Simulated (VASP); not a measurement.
# Rb2Ni3S4 (Fmmm) in VASP: a series of runs

The runs below take Rb2Ni3S4 through single point, with PBEsol.

Program: VASP 6.6.1. These are calculated values, not measurements. Logs are shortened: lines on timing, memory, paths and dates and some standing lists are left out, and cuts for length are marked.

## (1) The cell of the first run

It takes space group Fmmm (No. 69, orthorhombic). The conventional cell has a = 5.818 Å, b = 9.921 Å, c = 14.846 Å, α = 90.00°, β = 90.00°, γ = 90.00°. Within 4.5 Å of Rb (site symmetry mm2) lie 8 S at 3.39 to 4.15 Å and 6 Ni at 3.62 to 3.65 Å and 3 Rb at 4.19 to 4.40 Å. Within 2.9 Å of Ni (site symmetry mmm) lie 4 S at 2.18 Å and 4 Ni at 2.88 Å. Within 3.0 Å of Ni (site symmetry 2/m) lie 4 S at 2.19 Å and 4 Ni at 2.88 to 2.91 Å. Within 2.9 Å of S (site symmetry m) lie 3 Ni at 2.18 to 2.19 Å and 1 S at 2.84 Å.

## (2) Single point, PBEsol (23.80 Å³/atom)

The input, INCAR:

```
SYSTEM = Rb2Ni3S4
PREC = Accurate ; ENCUT = 520
EDIFF = 1E-7 ; ISMEAR = 0
SIGMA = 0.02 ; LREAL = .False.
LASPH = .True. ; NELM = 100
ALGO = Normal ; ISIF = 2
LWAVE = .False. ; LCHARG = .True.
GGA = PS ; LELF = .True.
LVHAR = .True. ; NBANDS = 46
```

The input, KPOINTS:

```
Automatic mesh
0
Gamma
  6 6 6
  0 0 0
```

The input, POSCAR:

```
Rb2Ni3S4
1.0
    0.0000000000      4.9605132888      7.4228134105
    2.9090339056      0.0000000000      7.4228134105
    2.9090339056      4.9605132888      0.0000000000
Rb Ni S
2 3 4
Direct
    0.6482151772      0.6482151772      0.3517848228
    0.3517848228      0.3517848228      0.6482151772
    0.0000000000      0.0000000000      0.0000000000
    0.0000000000      0.0000000000      0.5000000000
    0.5000000000      0.5000000000      0.0000000000
    0.0716748769      0.7372411475      0.2627588525
    0.2627588525      0.9283251231      0.0716748769
    0.7372411475      0.0716748769      0.9283251231
    0.9283251231      0.2627588525      0.7372411475
```

Potentials or basis: VASP PAW PBE potentials, release 64 (Rb_sv, Ni, S).

Launch:

```
cat potpaw_PBE.64/Rb_sv/POTCAR potpaw_PBE.64/Ni/POTCAR potpaw_PBE.64/S/POTCAR > POTCAR
mpirun -np 1 vasp_std > vasp.out
```

OUTCAR:

```text
SYSTEM = Rb2Ni3S4
   PREC = Accurate
   ENCUT = 520
   EDIFF = 1E-7
   ISMEAR = 0
   LREAL = .False.
   LASPH = .True.
   NELM = 100
   ISIF = 2
   GGA = PS

 ion  position               nearest neighbor table
   1  0.648  0.648  0.352-   7 3.39   9 3.39   7 3.44   7 3.44   9 3.44   9 3.44   5 3.62   4 3.62
                             5 3.62   4 3.62   3 3.65   3 3.65   8 4.15   6 4.15   2 4.19   2 4.19
   2  0.352  0.352  0.648-   6 3.39   8 3.39   6 3.44   6 3.44   8 3.44   8 3.44   4 3.62   5 3.62
                             5 3.62   4 3.62   3 3.65   3 3.65   9 4.15   7 4.15   1 4.19   1 4.19
   3  0.000  0.000  0.000-   6 2.18   7 2.18   8 2.18   9 2.18   4 2.88   4 2.88   5 2.88   5 2.88
                             2 3.65   1 3.65   2 3.65   1 3.65
   4  0.000  0.000  0.500-   6 2.19   7 2.19   8 2.19   9 2.19   3 2.88   3 2.88   5 2.91   5 2.91
                             2 3.62   1 3.62   2 3.62   1 3.62
   5  0.500  0.500  0.000-   6 2.19   7 2.19   8 2.19   9 2.19   3 2.88   3 2.88   4 2.91   4 2.91
                             1 3.62   2 3.62   2 3.62   1 3.62
   6  0.072  0.737  0.263-   3 2.18   4 2.19   5 2.19   2 3.39   2 3.44   2 3.44   1 4.15
   7  0.263  0.928  0.072-   3 2.18   4 2.19   5 2.19   1 3.39   1 3.44   1 3.44   2 4.15
   8  0.737  0.072  0.928-   3 2.18   4 2.19   5 2.19   2 3.39   2 3.44   2 3.44   1 4.15
   9  0.928  0.263  0.737-   3 2.18   4 2.19   5 2.19   1 3.39   1 3.44   1 3.44   2 4.15

  LATTYP: Found a face centered orthorhombic cell.
 ALAT       =     5.8180678112
 B/A-ratio  =     1.7052098565
 C/A-ratio  =     2.5516421092

  Lattice vectors:

 A1 = (   0.0000000000,   4.9605132888,   7.4228134105)
 A2 = (   2.9090339056,   0.0000000000,   7.4228134105)
 A3 = (   2.9090339056,   4.9605132888,   0.0000000000)

Analysis of symmetry for initial positions (statically):
=====================================================================
 Subroutine PRICEL returns:
 Original cell was already a primitive cell.

 Routine SETGRP: Setting up the symmetry group for a
 face centered orthorhombic supercell.

 Subroutine GETGRP returns: Found  8 space group operations
 (whereof  8 operations were pure point group operations)
 out of a pool of  8 trial point group operations.

The static configuration has the point symmetry D_2h.

Analysis of symmetry for dynamics (positions and initial velocities):
=====================================================================
 Subroutine PRICEL returns:
 Original cell was already a primitive cell.

 Routine SETGRP: Setting up the symmetry group for a
 face centered orthorhombic supercell.

 Subroutine GETGRP returns: Found  8 space group operations
 (whereof  8 operations were pure point group operations)
 out of a pool of  8 trial point group operations.

The dynamic configuration has the point symmetry D_2h.

 Subroutine INISYM returns: Found  8 space group operations
 (whereof  8 operations are pure point group operations),
 and found     1 'primitive' translations

----------------------------------------------------------------------------------------

                                     Primitive cell

  volume of cell :     214.2269

  direct lattice vectors                    reciprocal lattice vectors
     0.000000000  4.960513289  7.422813410    -0.171878368  0.100796021  0.067359904
     2.909033906  0.000000000  7.422813410     0.171878368 -0.100796021  0.067359904
     2.909033906  4.960513289  0.000000000     0.171878368  0.100796021 -0.067359904

  length of vectors
     8.927757334  7.972492533  5.750580001     0.210331566  0.210331566  0.210331566

  position of ions in fractional coordinates (direct lattice)
     0.648215177  0.648215177  0.351784823
     0.351784823  0.351784823  0.648215177
     0.000000000  0.000000000  0.000000000
     0.000000000  1.000000000  0.500000000
     0.500000000  0.500000000  1.000000000
     0.071674877  0.737241148  0.262758852
     0.262758852  0.928325123  0.071674877
     0.737241148  0.071674877  0.928325123
     0.928325123  0.262758852  0.737241148

  ion indices of the primitive-cell ions
   primitive index   ion index
                 1           1
                 2           2
                 3           3
                 4           4
                 5           5
                 6           6
                 7           7
                 8           8
                 9           9

----------------------------------------------------------------------------------------

 KPOINTS: Automatic mesh

Automatic generation of k-mesh.
 Grid dimensions read from file:
 generate k-points for:    6    6    6

 Generating k-lattice:

  Cartesian coordinates                     Fractional coordinates (reciprocal lattice)
    -0.028646395  0.016799337  0.011226651     0.166666667  0.000000000  0.000000000
     0.028646395 -0.016799337  0.011226651     0.000000000  0.166666667 -0.000000000
     0.028646395  0.016799337 -0.011226651     0.000000000 -0.000000000  0.166666667

  Length of vectors
     0.035055261  0.035055261  0.035055261

  Shift w.r.t. Gamma in fractional coordinates (k-lattice)
     0.000000000  0.000000000  0.000000000

 Subroutine IBZKPT returns following result:
 ===========================================

 Found     46 irreducible k-points:

 Following reciprocal coordinates:
            Coordinates               Weight
  0.000000  0.000000  0.000000      1.000000
  0.166667  0.000000 -0.000000      8.000000
  0.333333  0.000000 -0.000000      8.000000
  0.500000  0.000000  0.000000      4.000000
  0.166667  0.166667  0.000000      2.000000
  0.333333  0.166667 -0.000000      8.000000
[... 16 lines left out ...]
 -0.166667  0.166667  0.166667      8.000000
  0.500000  0.333333  0.166667      4.000000
 [... further k-points ...]
   k-points           NKPTS =     46   k-points in BZ     NKDIM =     46   number of bands    NBANDS=     46
   number of dos      NEDOS =    301   number of ions     NIONS =      9
   total plane-waves  NPLWV = 201600
   dimension x,y,z NGX =    70 NGY =   60 NGZ =   48
   dimension x,y,z NGXF=   140 NGYF=  120 NGZF=   96
   ions per type =               2   3   4
   NGX,Y,Z   is equivalent  to a cutoff of  13.03, 12.51, 13.88 a.u.
   NGXF,Y,Z  is equivalent  to a cutoff of  26.07, 25.02, 27.75 a.u.
 SYSTEM =  Rb2Ni3S4
   PREC   = accura    normal or accurate (medium, high low for compatibility)
   ISTART =      0    job   : 0-new  1-cont  2-samecut
   ICHARG =      2    charge: 1-file 2-atom 10-const
   ISPIN  =      1    spin polarized calculation?
   LNONCOLLINEAR =      F non collinear calculations
   LSORBIT =      F    spin-orbit coupling
   LASPH  =      T    aspherical Exc in radial PAW
   ENCUT  =  520.0 eV  38.22 Ry    6.18 a.u.  16.60 14.82 10.69*2*pi/ulx,y,z
   NELM   =    100;   NELMIN=  2; NELMDL= -5     # of ELM steps
   EDIFF  = 0.1E-06   stopping-criterion for ELM
   LREAL  =      F    real-space projection
   EDIFFG = 0.1E-05   stopping-criterion for IOM
   NSW    =      0    number of steps for IOM
   IBRION =     -1    ionic relax: 0-MD 1-quasi-New 2-CG
   NFREE  =      0    steps in history (QN), initial steepest desc. (CG)
   ISIF   =      2    stress and relaxation
   ISYM   =      2    0-nonsym 1-usesym 2-fastsym
   POTIM  = 0.5000    time-step for ionic-motion
   TEBEG  =    0.0;   TEEND  =   0.0 temperature during run
   PSTRESS=    0.0 pullay stress
   NELECT =      72.0000    total number of electrons
   NUPDOWN=      -1.0000    fix difference up-down
   EMIN   =  10.00;   EMAX   =-10.00  energy-range for DOS
   EFERMI =   0.00;   METHOD = LEGACY
   ISMEAR =     0;   SIGMA  =   0.02  broadening in eV -4-tet -1-fermi 0-gaus
   EFERMI_NEDOS =   21; number of points for ismear=-14 and -15
   IALGO  =     38    algorithm
   IMIX   =      4    mixing-type and parameters
     AMIX     =   0.40;   BMIX     =  1.00
     AMIX_MAG =   1.60;   BMIX_MAG =  1.00
  volume/ion in A,a.u.               =      23.80       160.63
  Fermi-wavevector in a.u.,A,eV,Ry     =   1.138224  2.150931 17.627076  1.295554
  Thomas-Fermi vector in A             =   2.274928
   LORBIT       =      0    0 simple, 1 ext, 2 COOP (PROOUT), +10 PAW based schemes
   GGA     = PS    functional components
   LHFCALC =     F    Hartree Fock is set to
   AEXX    =    0.0000 exact exchange contribution
   IVDW    =     0    specifies the selected vdW correction
   LEPSILON=     F    determine dielectric tensor
   LRPA    =     F    only Hartree local field effects (RPA)
 non-spin polarized calculation
 Gauss-broadening in eV      SIGMA  =   0.02
  energy-cutoff  :      520.00
  volume of cell :      214.23
 maximum number of plane-waves:      5807
 NGX is ok and might be reduce to    70
   NGX = 33   NGY = 29   NGZ = 21

 number of electron      71.9999991 magnetization

 Free energy of the ion-electron system (eV)
  ---------------------------------------------------
  ext. energy  EPLUGINS =         0.00000000
  ---------------------------------------------------
  free energy    TOTEN  =       -44.78895161 eV

  energy without entropy =      -44.78895161  energy(sigma->0) =      -44.78895161

 E-fermi :   3.3094     XC(G=0):  -8.8783

 val. band max:        3.1678470941   @ k =   0.0000   0.3333   0.3333
 cond. band min:       3.9293270802   @ k =  -0.3333   0.3333   0.0000
 fundamental gap:      0.7614799861
 Fermi energy:         3.3094074348

 k-point     1 :       0.0000    0.0000    0.0000
  band No.  band energies     occupation
      1     -23.8843      2.00000
      2     -23.8637      2.00000
      3     -11.2885      2.00000
      4      -9.8275      2.00000
      5      -9.6078      2.00000
      6      -9.0536      2.00000
[... 38 lines left out ...]
     45       8.4761      0.00000
     46       8.6493      0.00000
[... 1086 lines left out ...]
      6      -9.0848      2.00000
[... 38 lines left out ...]
     45       8.3284      0.00000
     46       8.5905      0.00000

 [... further k-points ...]

------------------------ aborting loop because EDIFF is reached ----------------------------------------

  FORCE on cell =-STRESS in cart. coord.  units (eV):
  Direction    XX          YY          ZZ          XY          YZ          ZX
  --------------------------------------------------------------------------------------
  -------------------------------------------------------------------------------------
  Total       -1.1563271     -1.1250493     -1.1445401     -0.0000000      0.0000000      0.0000000
  in kB       -8.6480329     -8.4141103     -8.5598795     -0.0000000      0.0000000      0.0000000
  external PRESSURE =      -8.5406742 kB  Pullay stress =       0.0000000 kB

 VOLUME and BASIS-vectors are now :
 -----------------------------------------------------------------------------
  energy-cutoff  :      520.00
  volume of cell :      214.23
      direct lattice vectors                 reciprocal lattice vectors
     0.000000000  4.960513289  7.422813410    -0.171878368  0.100796021  0.067359904
     2.909033906  0.000000000  7.422813410     0.171878368 -0.100796021  0.067359904
     2.909033906  4.960513289  0.000000000     0.171878368  0.100796021 -0.067359904

 POSITION                                       TOTAL-FORCE (eV/Angst)
 -----------------------------------------------------------------------------------
      2.90903      4.96051      9.62316        -0.000000      0.000000     -0.000554
      2.90903      4.96051      5.22247        -0.000000      0.000000      0.000554
      0.00000      0.00000      0.00000        -0.000000      0.000000      0.000000
      1.45452      2.48026      0.00000         0.000000      0.000000      0.000000
      1.45452      2.48026      7.42281        -0.000000      0.000000      0.000000
      2.90903      1.65896      6.00443        -0.000000      0.002424     -0.008067
      2.90903      1.65896      8.84119        -0.000000      0.002424      0.008067
      2.90903      8.26206      6.00443        -0.000000     -0.002424     -0.008067
      2.90903      8.26206      8.84119        -0.000000     -0.002424      0.008067
 -----------------------------------------------------------------------------------
    total drift:                                0.000000      0.000000      0.000000

  FREE ENERGIE OF THE ION-ELECTRON SYSTEM (eV)
  ---------------------------------------------------
  free  energy   TOTEN  =       -44.7889516088 eV

  energy  without entropy=      -44.7889516088  energy(sigma->0) =      -44.78895161
```

Wall time 19 min (1 thread of Intel Xeon Platinum 8259CL at 2.50GHz (Skylake/Cascade Lake), shared host); peak memory 0.71 GiB.

Results:

| Property | Result |
| --- | --- |
| Free energy | -44.7890 eV |
| Pressure | -0.9 GPa |
| Largest force | 0.008 eV/Å |
| Band gap on the k mesh | 0.76 eV (least direct gap 0.92 eV) |

Forces in eV/Å, atoms in the order of the input:
```
Rb   0.000  0.000 -0.001
Rb   0.000  0.000  0.001
Ni   0.000  0.000  0.000
Ni   0.000  0.000  0.000
Ni   0.000  0.000  0.000
S    0.000  0.002 -0.008
S    0.000  0.002  0.008
S    0.000 -0.002 -0.008
S    0.000 -0.002  0.008
```

Caveat: the PAW data sets were made with another functional, which shifts forces and pressure a little. A k mesh can miss the band edges.

## (3) Single point, PBEsol

This run uses another cell than the first one, of 21.64 Å³/atom.

The input, INCAR:

```
PREC = Accurate
ENCUT = 520
EDIFF = 1E-6
ISMEAR = 0
SIGMA = 0.02
LREAL = F
LASPH = T
NELM = 80
ALGO = Normal
ISIF = 2
LWAVE = F
LCHARG = F
GGA = PS
NBANDS = 46
```

The input, KPOINTS:

```
Automatic mesh
0
Gamma
  6 6 6
```

The input, POSCAR:

```
Rb2Ni3S4
1.0
    0.0000000000      4.9263879359      6.8046800958
    2.9047913204      0.0000000000      6.8046800958
    2.9047913204      4.9263879359      0.0000000000
Rb Ni S
2 3 4
Direct
    0.6590506423      0.6590506423      0.3409493577
    0.3409493577      0.3409493577      0.6590506423
    0.0000000000      0.0000000000      0.0000000000
    0.0000000000      0.0000000000      0.5000000000
    0.5000000000      0.5000000000      0.0000000000
    0.0633345274      0.7279333622      0.2720666378
    0.2720666378      0.9366654726      0.0633345274
    0.7279333622      0.0633345274      0.9366654726
    0.9366654726      0.2720666378      0.7279333622
```

Potentials or basis: VASP PAW PBE potentials, release 64 (Rb_sv, Ni, S).

Launch:

```
cat potpaw_PBE.64/Rb_sv/POTCAR potpaw_PBE.64/Ni/POTCAR potpaw_PBE.64/S/POTCAR > POTCAR
mpirun -np 1 vasp_std > vasp.out
```

OUTCAR:

```text
PREC = Accurate
   ENCUT = 520
   EDIFF = 1E-6
   ISMEAR = 0
   LREAL = F
   LASPH = T
   NELM = 80
   ISIF = 2
   GGA = PS

 ion  position               nearest neighbor table
   1  0.659  0.659  0.341-   7 3.36   9 3.36   7 3.42   9 3.42   7 3.42   9 3.42   5 3.59   4 3.59
                             5 3.59   4 3.59   8 3.62   6 3.62   3 3.62   3 3.62   2 3.82   2 3.82
   2  0.341  0.341  0.659-   6 3.36   8 3.36   6 3.42   8 3.42   8 3.42   6 3.42   4 3.59   5 3.59
                             5 3.59   4 3.59   9 3.62   7 3.62   3 3.62   3 3.62   1 3.82   1 3.82
   3  0.000  0.000  0.000-   6 2.18   7 2.18   8 2.18   9 2.18   4 2.86   4 2.86   5 2.86   5 2.86
[... 1403 lines left out ...]
  external PRESSURE =       0.4736835 kB  Pullay stress =       0.0000000 kB

 VOLUME and BASIS-vectors are now :
 -----------------------------------------------------------------------------
  energy-cutoff  :      520.00
  volume of cell :      194.75
      direct lattice vectors                 reciprocal lattice vectors
     0.000000000  4.926387936  6.804680096    -0.172129404  0.101494240  0.073478840
     2.904791320  0.000000000  6.804680096     0.172129404 -0.101494240  0.073478840
     2.904791320  4.926387936  0.000000000     0.172129404  0.101494240 -0.073478840

 POSITION                                       TOTAL-FORCE (eV/Angst)
 -----------------------------------------------------------------------------------
      2.90479      4.92639      8.96926         0.000000      0.000000     -0.002700
      2.90479      4.92639      4.64010         0.000000      0.000000      0.002700
      0.00000      0.00000      0.00000         0.000000      0.000000      0.000000
      1.45240      2.46319      0.00000         0.000000      0.000000      0.000000
      1.45240      2.46319      6.80468         0.000000     -0.000000      0.000000
      2.90479      1.65232      5.38432         0.000000     -0.001158     -0.008000
      2.90479      1.65232      8.22504         0.000000     -0.001158      0.008000
      2.90479      8.20046      5.38432         0.000000      0.001158     -0.008000
      2.90479      8.20046      8.22504         0.000000      0.001158      0.008000
 -----------------------------------------------------------------------------------
    total drift:                                0.000000      0.000000     -0.000000

  FREE ENERGIE OF THE ION-ELECTRON SYSTEM (eV)
  ---------------------------------------------------
  free  energy   TOTEN  =       -44.8627276316 eV

  energy  without entropy=      -44.8627276316  energy(sigma->0) =      -44.86272763
```

Run time: 13 min. Hardware: 1 thread of Intel Xeon Platinum 8488C (Sapphire Rapids), shared host; peak memory 0.64 GiB.

Results:

```
Free energy            : -44.8627 eV
Pressure               : 0.0 GPa
Largest force          : 0.008 eV/Å
Band gap on the k mesh : 0.76 eV (least direct gap 0.92 eV)
```

Forces on the atoms (eV/Å):
```
Rb   0.000  0.000 -0.003
Rb   0.000  0.000  0.003
Ni   0.000  0.000  0.000
Ni   0.000  0.000  0.000
Ni   0.000  0.000  0.000
S    0.000 -0.001 -0.008
S    0.000 -0.001  0.008
S    0.000  0.001 -0.008
S    0.000  0.001  0.008
```

Caveat: the PAW data sets were made with another functional, which shifts forces and pressure a little. Spin polarisation is off, so any magnetic state and its effect on volume and gap are missing.

## (4) Single point, PBEsol

This run uses another cell than the first one, of 21.64 Å³/atom.

The input, INCAR:

```
SYSTEM = Rb2Ni3S4
  ALGO = Normal
  EDIFF = 1E-7
  ENCUT = 520
  GGA = PS
  ISIF = 2
  ISMEAR = 0
  LASPH = .True.
  LCHARG = .True.
  LELF = .True.
  LREAL = .False.
  LVHAR = .True.
  LWAVE = .False.
  NBANDS = 46
  NELM = 100
  PREC = Accurate
  SIGMA = 0.02
```

The input, KPOINTS:

```
k-points
0
Gamma
  6 6 6
  0 0 0
```

POSCAR is that of step 3.

Launch:

```
cat potpaw_PBE.64/Rb_sv/POTCAR potpaw_PBE.64/Ni/POTCAR potpaw_PBE.64/S/POTCAR > POTCAR
mpirun -np 1 vasp_std > vasp.out
```

Wall time 15 min (1 thread of Intel Xeon Platinum 8488C (Sapphire Rapids), shared host); peak memory 0.64 GiB.

Results (log left out):

| Quantity | Value |
| --- | --- |
| Free energy | -44.8627 eV |
| Pressure | 0.0 GPa |
| Largest force | 0.008 eV/Å |
| Band gap on the k mesh | 0.76 eV (least direct gap 0.92 eV) |

Forces in eV/Å, atoms in the order of the input:
```
Rb   0.000  0.000 -0.002
Rb   0.000  0.000  0.002
Ni   0.000  0.000  0.000
Ni   0.000  0.000  0.000
Ni   0.000  0.000  0.000
S    0.000 -0.001 -0.008
S    0.000 -0.001  0.008
S    0.000  0.001 -0.008
S    0.000  0.001  0.008
```

Levels at points of the mesh, in eV from the valence-band top:
| k point | band 34 | band 35 | band 36 | band 37 | band 38 | band 39 |
| --- | --- | --- | --- | --- | --- | --- |
| (0.00, 0.00, 0.00) | -0.44 | -0.18 | -0.17 | 1.33 | 1.34 | 2.21 |
| (0.50, 0.00, 0.00) | -0.27 | -0.23 | -0.22 | 1.00 | 1.12 | 1.32 |
| (0.50, 0.50, 0.00) | -0.44 | -0.24 | -0.15 | 1.36 | 1.37 | 2.41 |
| (0.50, 0.00, 0.50) | -0.35 | -0.24 | -0.16 | 1.13 | 1.31 | 1.42 |
| (0.00, 0.50, 0.50) | -0.35 | -0.20 | -0.11 | 0.95 | 1.07 | 1.27 |

Caveat: the PAW data sets were made with another functional, which shifts forces and pressure a little.
